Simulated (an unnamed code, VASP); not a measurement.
# CaBr2 in two plane-wave programs, part 2 of 2

Wanted: the spread between two codes on one cell, functional and k mesh. The cell is taken from a series of runs on this material, whose earlier steps may have relaxed, scaled, displaced or heated it; both programs get it as it stands.

VASP 6.6.1 and the unnamed code, in part a development build.

So far: Set-up; the unnamed code: single point, HSE06.

### 3. VASP: single point, HSE06

Level of this step: HSE06; plane waves and PAW (Br, Ca_sv) (VASP).

The same cell, functional and mesh now go to VASP, with its own data sets.

Lines of VASP's logs that name or quote its potential files are left out.

The run reads the wave functions of an earlier VASP run, which isn't shown here.

Contents of INCAR:

```
SYSTEM = CaBr2
PREC = Accurate
ENCUT = 400
EDIFF = 1E-06
NELM = 100
ISMEAR = 0
SIGMA = 0.01
LREAL = .FALSE.
ALGO = Normal
LHFCALC = .TRUE.
AEXX = 0.25
GGA = PE
HFSCREEN = 0.208
LASPH = .TRUE.
NBANDS = 30
PRECFOCK = Fast
LORBIT = 11
LWAVE = .FALSE.
LCHARG = .FALSE.
NCORE = 8
ISIF = 2
```

Contents of POSCAR:

```
CaBr2
1.0
    6.5840000000      0.0000000000      0.0000000000
    0.0000000000      6.8710000000      0.0000000000
    0.0000000000      0.0000000000      4.3420000000
Br Ca
4 2
Direct
    0.2297387320      0.8340070932      0.5000000000
    0.7702612680      0.1659929068      0.5000000000
    0.7297387320      0.6659929068      0.0000000000
    0.2702612680      0.3340070932      0.0000000000
    0.5000000000      0.5000000000      0.5000000000
    0.0000000000      0.0000000000      0.0000000000
```

Contents of KPOINTS:

```
Automatic mesh
0
Gamma
2 2 3
0 0 0
```

PAW data sets: Br and Ca_sv (PBE family, release 64).

Run with:

```sh
$ mpirun -np 8 vasp_std
```

Numbers of over 12 decimals in the logs are rounded to 6 here.

What it wrote:

```text
[banner, memory and clock lines left out]
running    8 mpi-ranks, on    1 nodes
 distrk:  each k-point on    8 cores,    1 groups
 distr:  one band on    8 cores,    1 groups

 POSCAR found type information on POSCAR BrCa
 POSCAR found :  2 types and       6 ions
|                                                                             |
|           W    W    AA    RRRRR   N    N  II  N    N   GGGG   !!!           |
|           W    W   A  A   R    R  NN   N  II  NN   N  G    G  !!!           |
|           W    W  A    A  R    R  N N  N  II  N N  N  G       !!!           |
|           W WW W  AAAAAA  RRRRR   N  N N  II  N  N N  G  GGG   !            |
|           WW  WW  A    A  R   R   N   NN  II  N   NN  G    G                |
|           W    W  A    A  R    R  N    N  II  N    N   GGGG   !!!           |
|                                                                             |
|     For optimal performance we recommend to set                             |
|       NCORE = 2 up to number-of-cores-per-socket                            |
|     NCORE specifies how many cores store one orbital (NPAR=cpu/NCORE).      |
|     This setting can greatly improve the performance of VASP for DFT.       |
|     The default, NCORE=1 might be grossly inefficient on modern             |
|     multi-core architectures or massively parallel machines. Do your        |
|     Unfortunately you need to use the default for GW and RPA                |
|     calculations (for HF NCORE is supported but not extensively tested      |
|     yet).                                                                   |
|                                                                             |

 LDA part: xc-table for (Slater+PW92), standard interpolation
 found WAVECAR, reading the header
 POSCAR, INCAR and KPOINTS ok, starting setup
 FFT: planning ... GRIDC
 FFT: planning ... GRID_SOFT
 FFT: planning ... GRID
 reading WAVECAR
 the WAVECAR file was read successfully
 initial charge from wavefunction
 entering main loop
       N       E                     dE             d eps       ncg     rms          rms(c)
DAV:   1    -0.260527483040E+02   -0.26053E+02   -0.92484E-01   542   0.490E+00    0.102E+00
DAV:   2    -0.260618986813E+02   -0.91504E-02   -0.47042E-02   632   0.128E+00    0.585E-01
DAV:   3    -0.260568423786E+02    0.50563E-02   -0.55140E-03   572   0.480E-01    0.363E-01
DAV:   4    -0.260554258499E+02    0.14165E-02   -0.31400E-03   666   0.276E-01    0.221E-01
DAV:   5    -0.260551207425E+02    0.30511E-03   -0.93750E-04   754   0.126E-01    0.132E-01
DAV:   6    -0.260550223795E+02    0.98363E-04   -0.17178E-04   688   0.530E-02    0.759E-02
DAV:   7    -0.260549867591E+02    0.35620E-04   -0.39963E-05   666   0.280E-02    0.424E-02
DAV:   8    -0.260549753574E+02    0.11402E-04   -0.13464E-05   578   0.167E-02    0.241E-02
DAV:   9    -0.260549720763E+02    0.32811E-05   -0.42668E-06   530   0.111E-02    0.137E-02
DAV:  10    -0.260549713177E+02    0.75859E-06   -0.13140E-06   378   0.701E-03
   1 F= -.26054971E+02 E0= -.26054971E+02  d E =-.123552E-35
```

From OUTCAR (step 3):

```text
ion  position               nearest neighbor table
   1  0.230  0.834  0.500-   6 2.88   6 2.88   5 2.90
   2  0.770  0.166  0.500-   6 2.88   6 2.88   5 2.90
   3  0.730  0.666  0.000-   5 2.88   5 2.88   6 2.90
   4  0.270  0.334  0.000-   5 2.88   5 2.88   6 2.90
   5  0.500  0.500  0.500-   3 2.88   4 2.88   3 2.88   4 2.88   1 2.90   2 2.90
   6  0.000  0.000  0.000-   1 2.88   2 2.88   1 2.88   2 2.88   3 2.90   4 2.90

  LATTYP: Found a simple orthorhombic cell.
 ALAT       =     4.3420000000
 B/A-ratio  =     1.5163519116
 C/A-ratio  =     1.5824504836

 Subroutine GETGRP returns: Found  8 space group operations
 (whereof  4 operations were pure point group operations)

The static configuration has the point symmetry C_2h.
 The point group associated with its full space group is D_2h.

 Found      8 irreducible k-points:

   k-points           NKPTS =      8   k-points in BZ     NKDIM =     12   number of bands    NBANDS=     30

   dimension x,y,z NGX =    48 NGY =   48 NGZ =   28
   dimension x,y,z NGXF=    96 NGYF=   96 NGZF=   56

   ENCUT  =  400.0 eV  29.40 Ry    5.42 a.u.  10.74 11.20  7.08*2*pi/ulx,y,z

   NELECT =      48.0000    total number of electrons

 k-points in reciprocal lattice and weights: Automatic mesh
   0.00000000  0.00000000  0.00000000       0.083
   0.50000000  0.00000000  0.00000000       0.083
   0.00000000  0.50000000  0.00000000       0.083
   0.50000000  0.50000000  0.00000000       0.083
   0.00000000  0.00000000  0.33333333       0.167
   0.50000000  0.00000000  0.33333333       0.167
   0.00000000  0.50000000  0.33333333       0.167
   0.50000000  0.50000000  0.33333333       0.167

  exchange ACFDT corr.  =         0.00000000  see jH, gK, PRB 81, 115126

 average (electrostatic) potential at core
       1 -60.4899       2 -60.4899       3 -60.4899       4 -60.4899       5 -43.5946
       6 -43.5946

 E-fermi :  -1.1962

 k-point     1 :       0.0000    0.0000    0.0000
  band No.  band energies     occupation
    ...
     20      -2.3977      2.00000
     21      -1.6414      2.00000
     22      -1.3316      2.00000
     23      -1.3098      2.00000
     24      -1.2828      2.00000
     25       4.6806      0.00000
     26       4.7233      0.00000
     27       5.3649      0.00000
     28       5.8247      0.00000
     29       5.9658      0.00000
    ...

 k-point     2 :       0.5000    0.0000    0.0000
  band No.  band energies     occupation
    ...
     20      -2.3614      2.00000
     21      -1.9742      2.00000
     22      -1.9742      2.00000
     23      -1.3845      2.00000
     24      -1.3845      2.00000
     25       5.2419      0.00000
     26       5.2419      0.00000
     27       6.0747      0.00000
     28       6.0747      0.00000
     29       6.1850      0.00000
    ...

 k-point     3 :       0.0000    0.5000    0.0000
  band No.  band energies     occupation
    ...
     20      -2.4628      2.00000
     21      -2.0242      2.00000
     22      -2.0242      2.00000
     23      -1.5271      2.00000
     24      -1.5271      2.00000
     25       5.2008      0.00000
     26       5.2008      0.00000
     27       6.0330      0.00000
     28       6.0330      0.00000
     29       6.2677      0.00000
    ...

  Total        1.0043689      1.0061750      1.1967157     -0.0000000      0.0000000      0.0000000
  in kB        8.1922695      8.2070016      9.7611724     -0.0000000      0.0000000      0.0000000
  external PRESSURE =       8.7201478 kB  Pullay stress =       0.0000000 kB

  energy-cutoff  :      400.00
  volume of cell :      196.43
      direct lattice vectors                 reciprocal lattice vectors
     6.584000000  0.000000000  0.000000000     0.151883354  0.000000000  0.000000000
     0.000000000  6.871000000  0.000000000     0.000000000  0.145539223  0.000000000
     0.000000000  0.000000000  4.342000000     0.000000000  0.000000000  0.230308614

 POSITION                                       TOTAL-FORCE (eV/Angst)
 -----------------------------------------------------------------------------------
      1.51260      5.73046      2.17100         0.039776     -0.009586      0.000000
      5.07140      1.14054      2.17100        -0.039776      0.009586     -0.000000
      4.80460      4.57604      0.00000         0.039776      0.009586     -0.000000
      1.77940      2.29496      0.00000        -0.039776     -0.009586     -0.000000
      3.29200      3.43550      2.17100         0.000000      0.000000     -0.000000
      0.00000      0.00000      0.00000         0.000000      0.000000     -0.000000
 -----------------------------------------------------------------------------------
    total drift:                                0.000001     -0.000002     -0.000003

  FREE ENERGIE OF THE ION-ELECTRON SYSTEM (eV)
  ---------------------------------------------------
  free  energy   TOTEN  =       -26.0549713177 eV

  energy  without entropy=      -26.0549713177  energy(sigma->0) =      -26.05497132

 total charge
# of ion       s       p       d       tot
------------------------------------------
    1        1.595   3.359   0.004   4.958
    2        1.595   3.359   0.004   4.958
    3        1.595   3.359   0.004   4.958
    4        1.595   3.359   0.004   4.958
    5        2.024   5.856   0.176   8.056
    6        2.024   5.856   0.176   8.056
--------------------------------------------------
tot         10.430  25.148   0.367  35.945

[... 3 further parts left out ...]
```

The k-mesh is coarse for exact exchange; levels may shift by about 0.1 eV on a finer one.

### 4. Differences

Known differences besides the potentials themselves: exact exchange at q = 0 is treated differently, which shows on coarse meshes; VASP keeps PBE cores, the unnamed code makes them for the functional; fixed occupations in the unnamed code, narrow Gaussian smearing in VASP; the cutoff is 420 eV in the unnamed code and 400 eV in VASP; VASP takes a coarser grid for exact exchange (PRECFOCK = Fast). Total energies have different zeros and are not compared.

Compared:

```
              quantity  unnamed  VASP  difference
gap on the k mesh (eV)   5.966  5.963      +0.003
```

A gap on the mesh is an upper bound, since the band edges may lie between its points.

### 5. What came out

```json
{"difference in gap on the k mesh (single point, HSE06)": "0.0030 eV"}
```

**Reading.** The difference in gap on the k mesh is 0.0030 eV (single point, HSE06), within the 0.08 eV picked in this series as the mark of a large difference. How closely two codes agree says nothing of how well the functional describes the real material.

[Lines on the potential files, build, host, timing and source positions are cut from VASP's logs without a mark.]

[Logs are printed without paths, hosts, clocks, repeated set-up lines and the standing remarks that a program may print on its own settings, such as how far it seeks lower states.]

[Hosts, paths, dates, database ids (printed as entryN), source tags and the programs' standing remarks are cut or masked in the printed files.]

[VASP runs that did not converge can be left out without a line of their own.]
